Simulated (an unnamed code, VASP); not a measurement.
# CoTe: VASP beside the unnamed code, part 2 of 2

Aim: how closely do two programs agree when they are given the same cell, functional and k mesh?  The cell comes out of the VASP series on this material, whose earlier steps may have relaxed, scaled or displaced it; both programs get it as it stands.

VASP 6.6.1 and the unnamed code.

So far: Set-up; VASP: relaxation of cell and atoms, LDA.

**3. The unnamed code: relaxation of cell and atoms, LDA**

Level of this step: the unnamed code beside VASP: Kohn-Sham DFT, plane waves, LDA (unnamed code).

The unnamed code runs on its default PAW (the set named soft_2) files.

The same cell, functional (in two slightly different forms), mesh and smearing now go to the unnamed code, which takes its cutoff from its data sets.

Contents of input.yaml:

```yaml
crystal:
  lattice:
    - [3.8173421259, 0.0, 0.0]
    - [-1.908671063, 3.305915256, 0.0]
    - [0.0, 0.0, 5.1589646783]
  atoms:
    - { symbol: Te, position: [0.6666666667, 0.3333333333, 0.75] }
    - { symbol: Te, position: [0.3333333333, 0.6666666667, 0.25] }
    - { symbol: Co, position: [0.0, 0.0, 0.5], spin: 2.0 }
    - { symbol: Co, position: [0.0, 0.0, 0.0], spin: -2.0 }
hamiltonian:
  xc: lda
  pseudopotentials: { kind: paw }
magnetization:
  spin_polarized: true
kpoints:
  mp_grid: { grid: [10, 10, 8] }
scf:
  occupations: { method: methfessel_paxton, width: 0.15 }
relax:
  f_tol: 0.01
  max_steps: 60
  cell: { stress_tol: 0.05 }
output:
  forces: true
  stress: true
```

Launch:

```bash
> dft run input.yaml --threads 4 --pin off --max-ram 9216MiB --backend cpu --events-out ev --progress --plain --runs-dir out
```

Numbers of over 12 decimals in the logs are rounded to 6 here.

The program printed:

```text
Engine: dft, aarch64-unknown-linux-gnu
Pseudopotentials: kind: paw
Pseudopotential: Te, paw, valence charge 16, recommended cutoff 420 eV (normal), Te.paw
Pseudopotential: Co, paw, valence charge 17, recommended cutoff 420 eV (normal), Co.paw
Functional definition: SPW92
  exchange = slater_x
  correlation = pw_c
Crystal: 4 atoms, lattice volume = 65.105 Å³
Basis set: ecut = 420 eV, 1265 PW (Γ)
Bands: 42, of which v1, the nominal top of the filled ones, is band 33 counted from 1 (32 counted from 0)
Symmetry: 12 space group operations
Space group: P-3m1 (ITA 164), of the structure as read, at distance tolerance 4.0e-5 Å
Magnetic group: BNS 194.269 (UNI 1499), of the structure as read, at distance tolerance 4.0e-5 Å
k-points: 94 of 800
Non-local potential: Te, projectors of the file, l = 0: 2, l = 1: 2, l = 2: 2, l = 3: 2
Non-local potential: Co, projectors of the file, l = 0: 3, l = 1: 2, l = 2: 3, l = 3: 1
PAW form: soft (Blöchl's): semilocal exchange-correlation on the pseudo side does not see the compensation charge
PAW frozen core: Te, regenerated for the run's functional, and the local potential with it (the file was generated under x = pbe(κ = 0.804, μ = 0.219515), c = pbe(β = 0.066725))
PAW frozen core: Co, regenerated for the run's functional, and the local potential with it (the file was generated under x = pbe(κ = 0.804, μ = 0.219515), c = pbe(β = 0.066725))
PAW one-centre angular grid: Te, 590 points (default); XC on 64 Gauss nodes
PAW one-centre angular grid: Co, 590 points (default); XC on 64 Gauss nodes
Initial density: superposition of atomic densities (chi_scale 0.1, normalization cell)
Starting moments: Σ|m| = 4 μB on 2 of 4 sites
Starting magnetic order: altermagnet, g-wave, bulk spin-momentum locking; spin-degenerate planes through Γ normal to [0 0 1], [1 -1 0], [1 2 0], [2 1 0] of the run's lattice
Initial wavefunctions: pseudopotential atomic-orbital guess
Functional: x = slater, c = lda
iter 1 solved again at ethr=1.84e-3 eV; its pass at ethr=3.10e-3 eV (dr2=1.21e0 eV) is discarded
SCF iter   1: F=—  HF=-23775.303345 eV  |F-HF|=—  |Δ(HF+E_count)|=         —  Δρ=3.41e-2 (↑3.41e-2 ↓3.40e-2)  dr2=1.22e0  dr2_m=4.75e-1  M=0.002 μB ∫|m|=3.144 μB  β_m=0.30  ethr=1.84e-3  ⟨swp⟩=1.5  Hψ=39008  notcnv=0
Mixer restart at iter 1: flushing history
preconditioner: auto → Kerker (q_TF=auto, 2.735 Å⁻¹)  [metal: Δε(μ)=0.008 eV  Ē_g=8.953 eV  σ=0.150 eV  W_gap=0.03  n_scr=22 (ndim 8)  ℏωp=25.2 eV  f_vac=0.000  D(μ)=4.91/eV (n_scr^D=54)]
spin=Collinear: Kerker preconditioning applied to the charge; magnetization (m = ρ↑ − ρ↓) channel mixes plain (no charge-response kernel on spin).
SCF iter   2: F=—  HF=-23776.881098 eV  |F-HF|=—  |Δ(HF+E_count)|=    1.58e0  Δρ=3.66e-2 (↑3.64e-2 ↓3.66e-2)  dr2=1.55e0  dr2_m=5.80e-1  M=-0.002 μB ∫|m|=2.869 μB  β_m=0.65  ethr=1.84e-3  ⟨swp⟩=2.1  Hψ=9456  notcnv=0
SCF iter   3: F=—  HF=-23779.425471 eV  |F-HF|=—  |Δ(HF+E_count)|=    2.54e0  Δρ=3.81e-2 (↑3.81e-2 ↓3.78e-2)  dr2=1.35e0  dr2_m=7.07e-1  M=-0.001 μB ∫|m|=2.363 μB  β_m=0.38  ethr=1.84e-3  ⟨swp⟩=2.6  Hψ=11934  notcnv=0  defer=142
SCF iter   4: F=—  HF=-23779.969942 eV  |F-HF|=—  |Δ(HF+E_count)|=   5.44e-1  Δρ=2.68e-2 (↑2.50e-2 ↓2.68e-2)  dr2=4.40e-1  dr2_m=3.51e-1  M=0.002 μB ∫|m|=1.933 μB  β_m=0.30  ethr=1.84e-3  ⟨swp⟩=2.0  Hψ=10374  notcnv=0  defer=542
SCF iter   5: F=—  HF=-23780.445512 eV  |F-HF|=—  |Δ(HF+E_count)|=   4.76e-1  Δρ=2.29e-2 (↑2.29e-2 ↓2.15e-2)  dr2=4.66e-1  dr2_m=9.39e-2  M=0.002 μB ∫|m|=1.423 μB  β_m=0.88  ethr=6.66e-4  ⟨swp⟩=2.1  Hψ=11925  notcnv=0  defer=554
SCF iter   6: F=—  HF=-23780.699101 eV  |F-HF|=—  |Δ(HF+E_count)|=   2.54e-1  Δρ=2.57e-2 (↑2.38e-2 ↓2.57e-2)  dr2=1.21e0  dr2_m=1.19e-2  M=-0.009 μB ∫|m|=0.419 μB  β_m=0.94  ethr=6.66e-4  ⟨swp⟩=2.1  Hψ=12495  notcnv=0  defer=534
SCF iter   7: F=—  HF=-23780.666858 eV  |F-HF|=—  |Δ(HF+E_count)|=         —  Δρ=3.56e-2 (↑3.56e-2 ↓1.46e-2)  dr2=9.39e-1  dr2_m=7.06e-2  M=-0.004 μB ∫|m|=0.129 μB  β_m=0.94  ethr=6.66e-4  ⟨swp⟩=2.2  Hψ=15697  notcnv=0  defer=526
Mixer restart at iter 7: flushing history
SCF iter   8: F=—  HF=-23781.112890 eV  |F-HF|=—  |Δ(HF+E_count)|=   4.46e-1  Δρ=5.90e-2 (↑5.10e-2 ↓5.90e-2)  dr2=4.54e0  dr2_m=9.88e-3  M=0.000 μB ∫|m|=0.048 μB  β_m=0.55  ethr=6.66e-4  ⟨swp⟩=3.0  Hψ=17940  notcnv=0  defer=544  recentre
SCF iter   9: F=—  HF=-23780.550024 eV  |F-HF|=—  |Δ(HF+E_count)|=   5.63e-1  Δρ=1.34e-2 (↑1.34e-2 ↓2.24e-3)  dr2=8.69e-2  dr2_m=2.10e-2  M=-0.003 μB ∫|m|=0.072 μB  β_m=0.82  ethr=6.66e-4  ⟨swp⟩=2.9  Hψ=16948  notcnv=0  defer=547
SCF iter  10: F=—  HF=-23780.540206 eV  |F-HF|=—  |Δ(HF+E_count)|=   9.82e-3  Δρ=3.13e-3 (↑3.13e-3 ↓2.61e-3)  dr2=1.37e-2  dr2_m=1.20e-4  M=-0.001 μB ∫|m|=0.008 μB  β_m=0.65  ethr=1.32e-4  ⟨swp⟩=2.0  Hψ=11714  notcnv=0  defer=545
SCF iter  11: F=—  HF=-23780.538485 eV  |F-HF|=—  |Δ(HF+E_count)|=   1.72e-3  Δρ=4.35e-4 (↑4.35e-4 ↓3.05e-4)  dr2=3.49e-4  dr2_m=1.40e-5  M=-0.001 μB ∫|m|=0.002 μB  β_m=0.72  ethr=2.08e-5  ⟨swp⟩=2.0  Hψ=10029  notcnv=0  defer=549
[...]
SCF iter  17: F=—  HF=-23780.521425 eV  |F-HF|=—  |Δ(HF+E_count)|=   2.95e-6  S|Δr|=    0.00e0  Δρ=4.28e-5 (↑2.78e-5 ↓4.28e-5)  dr2=1.44e-6  dr2_m=1.19e-7  M=-0.000 μB ∫|m|=0.001 μB  β_m=0.65  ethr=4.94e-8  ⟨swp⟩=1.6  Hψ=7679  notcnv=0  defer=548
SCF iter  18: F=—  HF=-23780.521425 eV  |F-HF|=—  |Δ(HF+E_count)|=   2.75e-7  S|Δr|=    0.00e0  Δρ=1.67e-5 (↑1.67e-5 ↓1.01e-5)  dr2=1.93e-7  dr2_m=3.84e-8  M=-0.000 μB ∫|m|=0.000 μB  β_m=0.82  ethr=2.18e-9  ⟨swp⟩=2.0  Hψ=13505  notcnv=0  defer=548
SCF iter  19: F=—  HF=-23780.521425 eV  |F-HF|=—  |Δ(HF+E_count)|=   2.14e-8  S|Δr|=    0.00e0  Δρ=1.49e-5 (↑1.49e-5 ↓1.10e-5)  dr2=2.69e-7  dr2_m=1.75e-8  M=-0.000 μB ∫|m|=0.000 μB  β_m=0.91  ethr=1.52e-10  ⟨swp⟩=3.1  Hψ=21059  notcnv=0
SCF iter  20: F=—  HF=-23780.521425 eV  |F-HF|=—  |Δ(HF+E_count)|=   1.53e-8  S|Δr|=    0.00e0  Δρ=6.75e-6 (↑4.15e-6 ↓6.75e-6)  dr2=5.57e-8  dr2_m=1.33e-9  M=-0.000 μB ∫|m|=0.000 μB  β_m=0.96  ethr=1.52e-10  ⟨swp⟩=2.9  Hψ=24442  notcnv=0
SCF iter  21: F=—  HF=-23780.521425 eV  |F-HF|=—  |Δ(HF+E_count)|=   2.20e-9  S|Δr|=    0.00e0  Δρ=3.81e-6 (↑3.81e-6 ↓3.32e-6)  dr2=2.63e-8  dr2_m=2.71e-10  M=-0.000 μB ∫|m|=0.000 μB  β_m=0.89  ethr=8.44e-11  ⟨swp⟩=3.0  Hψ=20900  notcnv=0
SCF iter  22: F=-23780.521425 eV  HF=-23780.521425 eV  |F-HF|=3.78e-10  |Δ(HF+E_count)|=   1.80e-9  S|Δr|=    0.00e0  Δρ=6.52e-7 (↑6.52e-7 ↓6.08e-7)  dr2=5.29e-10  dr2_m=2.63e-11  M=-0.000 μB ∫|m|=0.000 μB  ethr=3.99e-11  ⟨swp⟩=3.0  Hψ=17374  notcnv=0
WARN: the starting moments were not kept: the SCF closed with an absolute magnetisation of 1.1e-5 μB, where they sum to 4 μB in size (2 sites). That is at most 0.1 of that sum. Measured as dr2_m measures the in/out step, that magnetisation stands 1.3e-10 eV from none, at or under the dr2_threshold of 1.0e-7 eV: it is no larger than a step whose dr2_m would equal this threshold. The system may hold no moment; this SCF [...]
SCF 1 converged in 22 iterations: F = -23780.521425 eV  dr2 = 5.29e-10
  greatest PAW one-centre occupation: 1.002 electrons in one spin orbital (limit 2), on the Co atom at site 2 (counted from 0), in its partial waves of l = 1
relax step   1: F+E_penalty+E_count = -23780.52142473 eV  Δ(F+E_penalty+E_count) = +0.000e0 eV  max|allowed force component| = 8.762e-7 eV/Å  Δτ_max = 0.0000 Å  P = +0.005 GPa  Ω = 65.105 Å³  (22 SCF iters, dr2 threshold 1.00e-7 eV, accepted)
[...]
relax step   2: F+E_penalty+E_count = -23780.52143778 eV  Δ(F+E_penalty+E_count) = -1.305e-5 eV  max|allowed force component| = 2.576e-7 eV/Å  Δτ_max = 0.0000 Å  P = -0.008 GPa  Ω = 65.110 Å³  energy of the carried Pulay correction = -4.621e-6 eV  (8 SCF iters, dr2 threshold 1.94e-8 eV, accepted)
[...]
relax step   3: F+E_penalty+E_count = -23780.52144229 eV  Δ(F+E_penalty+E_count) = -4.514e-6 eV  max|allowed force component| = 1.378e-6 eV/Å  Δτ_max = 0.0000 Å  P = -0.008 GPa  Ω = 65.110 Å³  stress off target by 1.61e-2 GPa  SCF on the basis re-selected at this cell (its energy is not comparable with the rows above)  (5 SCF iters)
basis re-selected at this cell: Δ(F+E_penalty+E_count) = -4.514e-6 eV, ΔP = +0.000 GPa vs the last step (what re-selecting the basis moved, of the pressure what is left beyond the Pulay correction that the steps carried, after the strain that the cell walked since its last selection, with what the two solves' SCF thresholds leave and, on support functions, any second-order correction that the steps lacked; it is no m [...]
SCF converged after 5 iterations
Stability not checked: this state was not tested for a lower state beside it, because cold or Methfessel-Paxton smearing, or corrected tetrahedra, fill the levels in a way that the test cannot read (fill_not_monotonic; see scf.lower_state_search)
Magnetization: -0.0000 μB (33.0000 up, 33.0000 down)
Absolute magnetization: 0.0000 μB (∫|ρ↑−ρ↓|, with the PAW one-centre terms)
Spin contamination: 0.0000 ħ² per cell (⟨S²⟩ above its minimum at these occupations)
Per-site moments (μB) at R_I (Å): [(2.2974471792762575e-10, 1.053455), (2.297447471935996e-10, 1.053455), (2.848771749713906e-6, 1.053455), (-2.8987687644960207e-6, 1.053455)]
Free energy (F): -23780.521442 eV
Harris-Foulkes:  -23780.521442 eV  (|F-HF|=7.28e-12)
Internal energy: -23780.521692 eV  (E = F + TS)
E sigma→0 (E₀):  -23780.521505 eV
Entropy (-TS):   0.000250 eV (0.062 meV/atom)
Fermi energy:    16.975001 eV
--- Per-component energies (eV) ---
  E_band       = -828.892852
  E_kinetic    = 1286.058129
  E_local      = -8365.717926  (includes V_loc(G=0)·N_el)
  E_nonlocal   = 325.265942
  E_hartree    = 4157.974050
  E_xc         = -567.012893
  E_vxc        = -624.500267  (∫ρ·V_xc dr)
  E_paw        = -11938.027595  (= ΣΔE_a)
  E_vpaw       = -1765.946482  (= ΣTr[D̂ρ^β])
  E_aug_tail   = -0.000458  (compensation charges beyond the density's cutoff)
  E_ewald      = -8681.254763
  E_core_change = 2.193824  (= ΣΔE_core)
  E_smearing   = 0.000250  (= −TS)
  E_closure    = -0.000000  (closes the sum)
  Σ components = -23780.521442   (vs F -23780.521442, Δ=0.00e0)
--- Forces (eV/Å), atoms counted from 1 ---
  atom   1  Te     0.00000000    -0.00000000    -0.00000138
  atom   2  Te     0.00000000     0.00000000     0.00000138
  atom   3  Co     0.00000000    -0.00000000     0.00000000
  atom   4  Co     0.00000000     0.00000000     0.00000000
  max |Σ_I F_I| component: 1.45e-19 eV/Å
--- Stress (GPa, compression-positive) ---
       -0.003699      -0.000000       0.000000
       -0.000000      -0.003699      -0.000000
        0.000000      -0.000000      -0.016135
  P = ⅓ Tr σ = -0.0078 GPa (-0.078 kbar)
--- Relaxed structure (2 steps of the walk, 2 accepted, 1 SCFs on fresh bases) ---
  F+E_penalty+E_count = -23780.52144229 eV   max|allowed force component| = 1.378e-6 eV/Å   (the final SCF, on the basis selected at the relaxed cell)
  cell:  # Å, volume = 65.1105 Å³
    - [3.818552, 2.8876496769276834e-11, 0]
    - [-1.909276, 3.306963, 0]
    - [0, 0, 5.156117]
  atoms:
    - { symbol: Te, position: [0.666667, 0.333333, 0.750000] }
    - { symbol: Te, position: [0.333333, 0.666667, 0.250000] }
    - { symbol: Co, position: [0, 0, 0.5] }
    - { symbol: Co, position: [0, 0, 0] }
```

Run time: 33 s. Hardware: 4 threads of Arm Neoverse V1, shared host; peak memory 0.67 GiB; 2.1 min of CPU time.

**4. Comparison**

Known differences besides the PAW data sets themselves: the two LDA forms differ slightly; both relaxations stop at a tolerance, which leaves soft axes loose, and VASP keeps its plane-wave basis; the data sets hold 66 valence electrons in the unnamed code (default PAW (the set named soft_2) files) and 30 in VASP; the cutoff is 420 eV in the unnamed code and 450 eV in VASP; the unnamed code makes its cores anew for this functional, VASP keeps those of its LDA data sets; the unnamed code adds a Pulay correction to the stress that steers its cell, VASP none. Total energies have different zeros and are not compared.

The two programs side by side:

| quantity | unnamed code | VASP | difference |
| --- | --- | --- | --- |
| volume (Å³) | 65.11 | 65.09 | +0.04 % |
| edge a after relaxation, in the typed setting (Å) | 3.819 | 3.817 | +0.04 % |
| edge c after relaxation, in the typed setting (Å) | 5.156 | 5.158 | -0.03 % |

The walks stopped with -0.01 GPa left in the unnamed code and -0.02 GPa in VASP; each walk ends within a tolerance, so the volume difference is uncertain by about these residues over the bulk modulus, most in soft cells.

**5. Summary of results**

| Item | Value |
| --- | --- |
| difference in edge a after relaxation, in the typed setting (relaxation of cell and atoms, LDA) | 0.037 % |

In words: The difference in edge a after relaxation, in the typed setting is 0.037 % (relaxation of cell and atoms, LDA), within the 1.2 % picked in this series as the mark of a large difference, as far as the stopping tolerances let one tell. Differences of this kind measure data sets and numerical settings, not the functional's error against experiment.

[Lines on the potential files, build, host, timing and source positions are cut from VASP's logs without a mark.]

[Logs are printed without paths, hosts, clocks, repeated set-up lines and the standing remarks that a program may print on its own settings, such as how far it seeks lower states.]

[Hosts, paths, dates, database ids (printed as entryN), source tags and the programs' standing remarks are cut or masked in the printed files.]
